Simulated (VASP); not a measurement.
# MgTl (Pm-3m) in VASP: single point with PBEsol

Aim: the single point of MgTl with PBEsol.

All numbers are computed with VASP 6.6.1; they aren't measurements. Logs are shortened: lines on timing, memory, paths and dates and some standing lists are left out, and cuts for length are marked.

## 1. The cell of the first run

The structure is cubic, space group Pm-3m (No. 221). Conventional cell: a = 3.628 Å, b = 3.628 Å, c = 3.628 Å, α = 90.00°, β = 90.00°, γ = 90.00°. Mg (site symmetry m-3m) has 8 Tl at 3.14 Å and 6 Mg at 3.63 Å within 4.1 Å. Tl (site symmetry m-3m) has 8 Mg at 3.14 Å and 6 Tl at 3.63 Å within 4.1 Å.

## 2. Single point, PBEsol

The input, INCAR:

```
  PREC = Accurate
  ENCUT = 600
  EDIFF = 1E-6
  ISMEAR = 1
  SIGMA = 0.15
  LREAL = False
  LASPH = True
  NELM = 120
  ALGO = Normal
  ISIF = 2
  LWAVE = False
  LCHARG = True
  GGA = PS
  LELF = True
  LVHAR = True
  NBANDS = 14
  GGA_COMPAT = False
```

The input, KPOINTS:

```
Automatic mesh
0
Gamma
  7 7 7
```

The input, POSCAR:

```
MgTl
1.0
    3.6280000000      0.0000000000      0.0000000000
    0.0000000000      3.6280000000      0.0000000000
    0.0000000000      0.0000000000      3.6280000000
Mg Tl
1 1
Direct
    0.0000000000      0.0000000000      0.0000000000
    0.5000000000      0.5000000000      0.5000000000
```

Potentials or basis: VASP PAW PBE potentials, release 64 (Mg, Tl_d).

Run with:

```bash
cat potpaw_PBE.64/Mg/POTCAR potpaw_PBE.64/Tl_d/POTCAR > POTCAR
mpirun -np 1 vasp_std > vasp.out
```

OUTCAR:

```text
PREC = Accurate
   ENCUT = 600
   EDIFF = 1E-6
   ISMEAR = 1
   LREAL = False
   LASPH = True
   NELM = 120
   ISIF = 2
   GGA = PS

 ion  position               nearest neighbor table
   1  0.000  0.000  0.000-   2 3.14   2 3.14   2 3.14   2 3.14   2 3.14   2 3.14   2 3.14   2 3.14

   2  0.500  0.500  0.500-   1 3.14   1 3.14   1 3.14   1 3.14   1 3.14   1 3.14   1 3.14   1 3.14

  LATTYP: Found a simple cubic cell.
 ALAT       =     3.6280000000

  Lattice vectors:

 A1 = (   3.6280000000,   0.0000000000,   0.0000000000)
 A2 = (   0.0000000000,   3.6280000000,   0.0000000000)
 A3 = (   0.0000000000,   0.0000000000,   3.6280000000)

Analysis of symmetry for initial positions (statically):
=====================================================================
 Subroutine PRICEL returns:
 Original cell was already a primitive cell.

 Routine SETGRP: Setting up the symmetry group for a
 simple cubic supercell.

 Subroutine GETGRP returns: Found 48 space group operations
 (whereof 48 operations were pure point group operations)
 out of a pool of 48 trial point group operations.

The static configuration has the point symmetry O_h .

Analysis of symmetry for dynamics (positions and initial velocities):
=====================================================================
 Subroutine PRICEL returns:
 Original cell was already a primitive cell.

 Routine SETGRP: Setting up the symmetry group for a
 simple cubic supercell.

 Subroutine GETGRP returns: Found 48 space group operations
 (whereof 48 operations were pure point group operations)
 out of a pool of 48 trial point group operations.

The dynamic configuration has the point symmetry O_h .

 Subroutine INISYM returns: Found 48 space group operations
 (whereof 48 operations are pure point group operations),
 and found     1 'primitive' translations

----------------------------------------------------------------------------------------

                                     Primitive cell

  volume of cell :      47.7531

  direct lattice vectors                    reciprocal lattice vectors
     3.628000000  0.000000000  0.000000000     0.275633958  0.000000000  0.000000000
     0.000000000  3.628000000  0.000000000     0.000000000  0.275633958  0.000000000
     0.000000000  0.000000000  3.628000000     0.000000000  0.000000000  0.275633958

  length of vectors
     3.628000000  3.628000000  3.628000000     0.275633958  0.275633958  0.275633958

  position of ions in fractional coordinates (direct lattice)
     0.000000000  0.000000000  0.000000000
     0.500000000  0.500000000  0.500000000

  ion indices of the primitive-cell ions
   primitive index   ion index
                 1           1
                 2           2

----------------------------------------------------------------------------------------

 KPOINTS: Automatic mesh

Automatic generation of k-mesh.
 Grid dimensions read from file:
 generate k-points for:    7    7    7

 Generating k-lattice:

  Cartesian coordinates                     Fractional coordinates (reciprocal lattice)
     0.039376280  0.000000000  0.000000000     0.142857143  0.000000000  0.000000000
     0.000000000  0.039376280  0.000000000     0.000000000  0.142857143  0.000000000
     0.000000000  0.000000000  0.039376280     0.000000000  0.000000000  0.142857143

  Length of vectors
     0.039376280  0.039376280  0.039376280

  Shift w.r.t. Gamma in fractional coordinates (k-lattice)
     0.000000000  0.000000000  0.000000000

 Subroutine IBZKPT returns following result:
 ===========================================

 Found     20 irreducible k-points:

 Following reciprocal coordinates:
            Coordinates               Weight
  0.000000  0.000000  0.000000      1.000000
  0.142857  0.000000  0.000000      6.000000
  0.285714  0.000000  0.000000      6.000000
  0.428571  0.000000  0.000000      6.000000
  0.142857  0.142857  0.000000     12.000000
  0.285714  0.142857  0.000000     24.000000
[... 12 lines left out ...]
  0.428571  0.428571  0.285714     24.000000
  0.428571  0.428571  0.428571      8.000000
   k-points           NKPTS =     20   k-points in BZ     NKDIM =     20   number of bands    NBANDS=     14
   number of dos      NEDOS =    301   number of ions     NIONS =      2
   total plane-waves  NPLWV =  27000
   dimension x,y,z NGX =    30 NGY =   30 NGZ =   30
   dimension x,y,z NGXF=    60 NGYF=   60 NGZF=   60
   ions per type =               1   1
   NGX,Y,Z   is equivalent  to a cutoff of  13.75, 13.75, 13.75 a.u.
   NGXF,Y,Z  is equivalent  to a cutoff of  27.49, 27.49, 27.49 a.u.
 SYSTEM =  unknown system
   PREC   = accura    normal or accurate (medium, high low for compatibility)
   ISTART =      0    job   : 0-new  1-cont  2-samecut
   ICHARG =      2    charge: 1-file 2-atom 10-const
   ISPIN  =      1    spin polarized calculation?
   LNONCOLLINEAR =      F non collinear calculations
   LSORBIT =      F    spin-orbit coupling
   LASPH  =      T    aspherical Exc in radial PAW
   ENCUT  =  600.0 eV  44.10 Ry    6.64 a.u.   7.25  7.25  7.25*2*pi/ulx,y,z
   NELM   =    120;   NELMIN=  2; NELMDL= -5     # of ELM steps
   EDIFF  = 0.1E-05   stopping-criterion for ELM
   LREAL  =      F    real-space projection
   EDIFFG = 0.1E-04   stopping-criterion for IOM
   NSW    =      0    number of steps for IOM
   IBRION =     -1    ionic relax: 0-MD 1-quasi-New 2-CG
   NFREE  =      0    steps in history (QN), initial steepest desc. (CG)
   ISIF   =      2    stress and relaxation
   ISYM   =      2    0-nonsym 1-usesym 2-fastsym
   POTIM  = 0.5000    time-step for ionic-motion
   TEBEG  =    0.0;   TEEND  =   0.0 temperature during run
   PSTRESS=    0.0 pullay stress
   NELECT =      15.0000    total number of electrons
   NUPDOWN=      -1.0000    fix difference up-down
   EMIN   =  10.00;   EMAX   =-10.00  energy-range for DOS
   EFERMI =   0.00;   METHOD = LEGACY
   ISMEAR =     1;   SIGMA  =   0.15  broadening in eV -4-tet -1-fermi 0-gaus
   EFERMI_NEDOS =   21; number of points for ismear=-14 and -15
   IALGO  =     38    algorithm
   IMIX   =      4    mixing-type and parameters
     AMIX     =   0.40;   BMIX     =  1.00
     AMIX_MAG =   1.60;   BMIX_MAG =  1.00
  volume/ion in A,a.u.               =      23.88       161.13
  Fermi-wavevector in a.u.,A,eV,Ry     =   1.112853  2.102988 16.850037  1.238443
  Thomas-Fermi vector in A             =   2.249432
   LORBIT       =      0    0 simple, 1 ext, 2 COOP (PROOUT), +10 PAW based schemes
   GGA     = PS    functional components
   LHFCALC =     F    Hartree Fock is set to
   AEXX    =    0.0000 exact exchange contribution
   IVDW    =     0    specifies the selected vdW correction
   LEPSILON=     F    determine dielectric tensor
   LRPA    =     F    only Hartree local field effects (RPA)
 non-spin polarized calculation
 Methfessel and Paxton  Order N= 1 SIGMA  =   0.15
  energy-cutoff  :      600.00
  volume of cell :       47.75
 maximum number of plane-waves:      1604
 NGX is ok and might be reduce to    30
   NGX = 15   NGY = 15   NGZ = 15

 number of electron      14.9999999 magnetization

 Free energy of the ion-electron system (eV)
  ---------------------------------------------------
  ext. energy  EPLUGINS =         0.00000000
  ---------------------------------------------------
  free energy    TOTEN  =        -4.52474266 eV

  energy without entropy =       -4.52666071  energy(sigma->0) =       -4.52538201

 E-fermi :   5.3594     XC(G=0):  -9.8682

 val. band max:        5.2511716549   @ k =   0.4286   0.2857   0.1429
 cond. band min:       5.6253546066   @ k =   0.1429   0.0000   0.0000
 fundamental gap:      0.3741829517
 Fermi energy:         5.3593949444

 k-point     1 :       0.0000    0.0000    0.0000
  band No.  band energies     occupation
      1      -6.2295      2.00000
      2      -6.2295      2.00000
      3      -5.8718      2.00000
      4      -5.8718      2.00000
      5      -5.8718      2.00000
      6      -4.1178      2.00000
      7       7.9463     -0.00000
      8       7.9463     -0.00000
      9       7.9463     -0.00000
     10       8.9854      0.00000
     11      10.7935      0.00000
     12      10.7935      0.00000
     13      19.2037      0.00000
     14      19.2037      0.00000

 k-point     2 :       0.1429    0.0000    0.0000
  band No.  band energies     occupation
      1      -6.2229      2.00000
      2      -6.1741      2.00000
      3      -5.8973      2.00000
      4      -5.8973      2.00000
      5      -5.8691      2.00000
      6      -3.8778      2.00000
      7       5.6254     -0.03098
      8       8.2170     -0.00000
      9       8.2170     -0.00000
     10       9.7604      0.00000
     11      10.8979      0.00000
     12      12.8831      0.00000
     13      17.0179      0.00000
     14      17.0179      0.00000

 k-point     3 :       0.2857    0.0000    0.0000
  band No.  band energies     occupation
      1      -6.2079      2.00000
      2      -6.0599      2.00000
      3      -5.9535      2.00000
      4      -5.9535      2.00000
      5      -5.8630      2.00000
      6      -3.1581      2.00000
      7       2.9976      2.00000
      8       8.9751      0.00000
      9       8.9751      0.00000
     10      10.3923      0.00000
     11      11.1826      0.00000
     12      14.7077      0.00000
     13      14.7077      0.00000
     14      15.2320      0.00000
[... 256 lines left out ...]
 k-point    19 :       0.4286    0.4286    0.2857
  band No.  band energies     occupation
      1      -6.1867      2.00000
      2      -6.1045      2.00000
      3      -6.1020      2.00000
      4      -5.8321      2.00000
      5      -5.6988      2.00000
      6       0.4402      2.00000
      7       3.9867      2.00000
      8       4.1177      2.00000
      9       6.7513     -0.00000
     10       7.1044     -0.00000
     11       9.4817      0.00000
     12       9.8295      0.00000
     13      11.2469      0.00000
     14      20.3397      0.00000

 k-point    20 :       0.4286    0.4286    0.4286
  band No.  band energies     occupation
      1      -6.1727      2.00000
      2      -6.1664      2.00000
      3      -6.1664      2.00000
      4      -5.6954      2.00000
      5      -5.6954      2.00000
      6       1.2902      2.00000
      7       4.9448      2.00066
      8       5.1386      2.05778
      9       5.1386      2.05778
     10       7.3890     -0.00000
     11       8.0239     -0.00000
     12       8.0239     -0.00000
     13       9.4383      0.00000
     14      23.3990      0.00000

------------------------ aborting loop because EDIFF is reached ----------------------------------------

  FORCE on cell =-STRESS in cart. coord.  units (eV):
  Direction    XX          YY          ZZ          XY          YZ          ZX
  --------------------------------------------------------------------------------------
  -------------------------------------------------------------------------------------
  Total       -0.3180565     -0.3180565     -0.3180565      0.0000000     -0.0000000      0.0000000
  in kB      -10.6711956    -10.6711956    -10.6711956      0.0000000     -0.0000000      0.0000000
  external PRESSURE =     -10.6711956 kB  Pullay stress =       0.0000000 kB

 VOLUME and BASIS-vectors are now :
 -----------------------------------------------------------------------------
  energy-cutoff  :      600.00
  volume of cell :       47.75
      direct lattice vectors                 reciprocal lattice vectors
     3.628000000  0.000000000  0.000000000     0.275633958  0.000000000  0.000000000
     0.000000000  3.628000000  0.000000000     0.000000000  0.275633958  0.000000000
     0.000000000  0.000000000  3.628000000     0.000000000  0.000000000  0.275633958

 POSITION                                       TOTAL-FORCE (eV/Angst)
 -----------------------------------------------------------------------------------
      0.00000      0.00000      0.00000         0.000000      0.000000      0.000000
      1.81400      1.81400      1.81400         0.000000      0.000000      0.000000
 -----------------------------------------------------------------------------------
    total drift:                                0.000000      0.000000      0.000000

  FREE ENERGIE OF THE ION-ELECTRON SYSTEM (eV)
  ---------------------------------------------------
  free  energy   TOTEN  =        -4.5247426647 eV

  energy  without entropy=       -4.5266607086  energy(sigma->0) =       -4.52538201
```

Run time: 24 s. Hardware: 1 thread of Intel Xeon 8259CL, shared host; peak memory 0.17 GiB.

What came out:

```yaml
Free_energy: -4.5247 eV
Pressure: -1.1 GPa
Band_gap_on_the_k_mesh: zero (an odd number of electrons rules out a gap without spin polarisation)
```

Caveat: the PAW data sets were made with another functional, which shifts forces and pressure a little; spin-orbit coupling is left out, which moves the levels of the heavy elements.

The gap in the log of VASP goes by the Fermi energy; the results here count the filled bands.